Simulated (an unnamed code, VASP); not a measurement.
# Cross-check of SmAu between VASP and the unnamed code, part 3 of 3

Aim: how closely do two programs agree when they are given the same cell, functional and k mesh? The cell is taken from a series of runs on this material, whose earlier steps may have relaxed, scaled, displaced or heated it; both programs get it as it stands.

VASP 6.6.1 and the unnamed code.

So far: The starting structure; the unnamed code: relaxation of cell and atoms, PBEsol; VASP: relaxation of cell and atoms, PBEsol; Differences.

In doubt: a part-filled 4f shell, where there is one, can sit in one of many states (step 5), so energies may not be the lowest and differences between runs may mislead; derivatives with an open 4f shell can jump between states (step 5), which bears on forces and vibrations.

### 5. The unnamed code: zone-centre phonons, PBEsol

Level of this step: the unnamed code beside VASP: Kohn-Sham DFT, plane waves, PBEsol (unnamed code).

Second derivatives magnify differences that forces hide, and they need a tight electronic threshold.

The cell is taken from a series of runs on this material, whose earlier steps may have relaxed, scaled, displaced or heated it; both programs get it as it stands.

Contents of input.yaml:

```yaml
crystal:
  lattice:
    - [3.6438642084, 0.0, 0.0]
    - [0.0, 3.6438642084, 0.0]
    - [0.0, 0.0, 3.6438642084]
  atoms:
    - { symbol: Sm, position: [0.5, 0.5, 0.5], spin: 6.25 }
    - { symbol: Au, position: [0.0, 0.0, 0.0] }
kpoints:
  mp_grid: { grid: [12, 12, 12] }
hamiltonian:
  xc: pbesol
scf:
  occupations: { method: gaussian, width: 0.15 }
output:
  eigenvalues: true
  populations: true
magnetization:
  spin_polarized: true
phonons:
  method: dfpt
```

Launch:

```bash
> dft run input.yaml --threads 8 --pin off --max-ram 14336MiB --backend cpu --events-out ev --progress --plain --runs-dir out
```

Numbers of over 12 decimals in the logs are rounded to 6 here.

What it wrote:

```text
[...]
Crystal: 2 atoms, lattice volume = 48.382 Å³
Basis set: ecut = 420 eV, 949 PW (Γ), exchange–correlation on 50×50×50 points (8 copies of the dense FFT grid, shifted against one another)
Bands: 25, of which v1, the nominal top of the filled ones, is band 18 counted from 1 (17 counted from 0)
Symmetry: 48 space group operations
[...]
ASR residual: 9.619e-5 → 0.000e0 eV/Å²; symmetrization residual: 6.361e-7 eV/Å²
  ASR residual per site (eV/Å²): 9.62e-5 7.42e-5
  Γ frequencies (cm⁻¹): 0.00 0.00 0.00 91.49 91.49 91.49
  non-analytic LO–TO correction: not included (Born effective charges unavailable; polar crystals: no LO–TO splitting at Γ)
--- Löwdin populations: 2 sites ---
  site symbol       q [e]    m [muB]
     0     Sm     16.3831     6.0033
     1     Au     18.5229    -0.0070
  spilling = 0.002685 (of n_electrons = 35.000000)
[key lines of the parts left out:]
SCF converged after 8 iterations
Magnetization: 6.0218 μB (20.5109 up, 14.4891 down)
Free energy (F): -21153.379711 eV
Fermi energy:    15.502408 eV
```

The job ended after 23 s (8 threads of Intel Xeon Platinum 8259CL at 2.50GHz (Skylake/Cascade Lake), shared host; peak memory 1.5 GiB).

### 6. VASP: zone-centre phonons, PBEsol

The same cell, functional, mesh and smearing now go to VASP, with its own data sets.

Contents of INCAR:

```
SYSTEM = SmAu
PREC = Accurate
ENCUT = 600
EDIFF = 1E-08
NELM = 200
ISMEAR = 0
SIGMA = 0.15
LREAL = .FALSE.
ALGO = Normal
GGA = PS
NBANDS = 24
ISPIN = 2
MAGMOM = 5.68 0.05
LASPH = .TRUE.
LMAXMIX = 6
AMIX = 0.2
BMIX = 1E-04
AMIX_MAG = 0.8
BMIX_MAG = 1E-04
LORBIT = 11
LWAVE = .FALSE.
LCHARG = .FALSE.
ISIF = 2
IBRION = 8
GGA_COMPAT = .FALSE.
KPAR = 2
```

Contents of POSCAR:

```
SmAu
1.0
    3.6438642084      0.0000000000      0.0000000000
    0.0000000000      3.6438642084      0.0000000000
    0.0000000000      0.0000000000      3.6438642084
Sm Au
1 1
Direct
    0.5000000000      0.5000000000      0.5000000000
    0.0000000000      0.0000000000      0.0000000000
```

Contents of KPOINTS:

```
Automatic mesh
0
Gamma
12 12 12
0 0 0
```

PAW data sets: Sm and Au (PBE family, release 64).

Launch:

```bash
> mpirun -np 2 vasp_std
```

What it wrote:

```text
[banner, memory and clock lines left out]
running    2 mpi-ranks, on    1 nodes
[...]
[... a notice as in an earlier step ...]

 LDA part: xc-table for (Slater+PW92), standard interpolation
 POSCAR, INCAR and KPOINTS ok, starting setup
[...]
entering main loop
       N       E                     dE             d eps       ncg     rms          rms(c)
DAV:   1     0.167058814064E+03    0.16706E+03   -0.11076E+04 11552   0.517E+03
DAV:   2     0.618304350899E+01   -0.16088E+03   -0.13777E+03 12000   0.424E+02
DAV:   3    -0.124508270576E+02   -0.18634E+02   -0.18132E+02 13272   0.106E+02
DAV:   4    -0.141717972249E+02   -0.17210E+01   -0.16501E+01 14912   0.238E+01
[...]
DAV:  18    -0.151254459471E+02    0.14178E-05   -0.25886E-06 12712   0.340E-02    0.143E-02
DAV:  19    -0.151254461229E+02   -0.17580E-06   -0.43305E-07 14152   0.148E-02    0.499E-03
DAV:  20    -0.151254461235E+02   -0.61164E-09   -0.94962E-08 12888   0.687E-03
   1 F= -.15125446E+02 E0= -.15070877E+02  d E =-.109139E+00  mag=     6.0098
[...]
RMM:  14    -0.540413100404E+00    0.90504E-06   -0.11130E-05 45002   0.306E-02    0.883E-03
RMM:  15    -0.540413476714E+00   -0.37631E-06   -0.76473E-06 44496   0.257E-02    0.767E-03
RMM:  16    -0.540411366717E+00    0.21100E-05   -0.54710E-06 45608   0.214E-02    0.786E-03
 first order change of Fermi-energy   0.11796E-02
 force on displaced ion       1 direction 1 :  -2.691   0.000   0.000
 Linear response progress:
  Degree of freedom:   2/  2
       N       E                     dE             d eps       ncg     rms          rms(c)
RMM:   1    -0.287212996728E+00   -0.28721E+00   -0.22180E-01 44838   0.327E+00
RMM:   2    -0.289181416491E+00   -0.19684E-02   -0.17582E-02 36029   0.634E-01    0.117E-01
RMM:   3    -0.289176694345E+00    0.47221E-05   -0.12189E-03 38414   0.176E-01    0.966E-02
RMM:   4    -0.289316811089E+00   -0.14012E-03   -0.10637E-03 35768   0.164E-01    0.404E-02
[...]
RMM:  16    -0.289472006558E+00   -0.36484E-07   -0.72127E-08 44613   0.289E-03    0.131E-03
RMM:  17    -0.289471473008E+00    0.53355E-06   -0.45313E-08 43612   0.214E-03    0.138E-03
RMM:  18    -0.289470981072E+00    0.49194E-06   -0.40514E-08 43674   0.168E-03    0.135E-03
 first order change of Fermi-energy  -0.16381E-02
 force on displaced ion       2 direction 1 :  -2.613   0.000  -0.000
 Linear response finished
```

From OUTCAR (step 6):

```text
  Total       -0.0395908     -0.0395908     -0.0395908      0.0000000      0.0000000     -0.0000000
  in kB       -1.3110478     -1.3110478     -1.3110478      0.0000000      0.0000000     -0.0000000
  external PRESSURE =      -1.3110478 kB  Pullay stress =       0.0000000 kB

 POSITION                                       TOTAL-FORCE (eV/Angst)
 -----------------------------------------------------------------------------------
      1.82193      1.82193      1.82193         0.000000      0.000000      0.000000
      0.00000      0.00000      0.00000         0.000000      0.000000      0.000000
 -----------------------------------------------------------------------------------
    total drift:                                0.000000      0.000000     -0.000000

 magnetization (x)
# of ion       s       p       d       f       tot
--------------------------------------------------
    1       -0.005  -0.070   0.099   5.478   5.502
    2       -0.012   0.052  -0.003   0.000   0.037
--------------------------------------------------
tot         -0.017  -0.018   0.096   5.478   5.539

[... 1 part as in an earlier step ...]

[... 1 further part left out ...]
```

### 7. Comparison

What differs besides the data sets and the points named for the pairs above, as far as they apply: the data sets hold 35 valence electrons in the unnamed code (on its default PAW (the set named soft_2) files) and 27 in VASP. Total energies have different zeros and are not compared.

Compared:

```tsv
quantity	unnamed code	VASP	difference
optical mode 1 to 3 (cm⁻¹)	91.5	92.1	-0.62 %
```

Modes are paired by rising frequency, not by their patterns, so a pair may set unlike modes beside each other; they are those without the splitting of longitudinal modes. Moments aren't recorded for both runs of this pair, so they may hold unlike magnetic states.

### 8. Summary of results

| Quantity | Value |
| --- | --- |
| difference in volume (relaxation of cell and atoms, PBEsol) | 0.19 % |
| r.m.s. difference of the optical zone-centre modes, each program's sorted by frequency (zone-centre phonons, PBEsol) | 0.57 cm⁻¹ |
| difference in optical mode 1 to 3 (zone-centre phonons, PBEsol) | -0.6 % |

What this shows: The difference in volume is 0.19 % (relaxation of cell and atoms, PBEsol), within the 1.2 % picked in this series as the mark of a large difference, as far as the stopping tolerances let one tell. The data sets hold unlike numbers of valence electrons (35 in the unnamed code and 27 in VASP), so part of the differences may come from the potentials. Among the rows given in per cent, the largest difference of the zone-centre phonons, PBEsol pair is in optical mode 1 to 3, -0.6 %. 1 further pair of this series is not shown here. How closely two codes agree says nothing of how well the functional describes the real material.

[Lines on the potential files, build, host, timing and source positions are cut from VASP's logs without a mark.]

[Logs are printed without paths, hosts, clocks, repeated set-up lines and the standing remarks that a program may print on its own settings, such as how far it seeks lower states.]

[Hosts, paths, dates, database ids (printed as entryN), source tags and the programs' standing remarks are cut or masked in the printed files.]

[VASP runs that did not converge can be left out without a line of their own.]
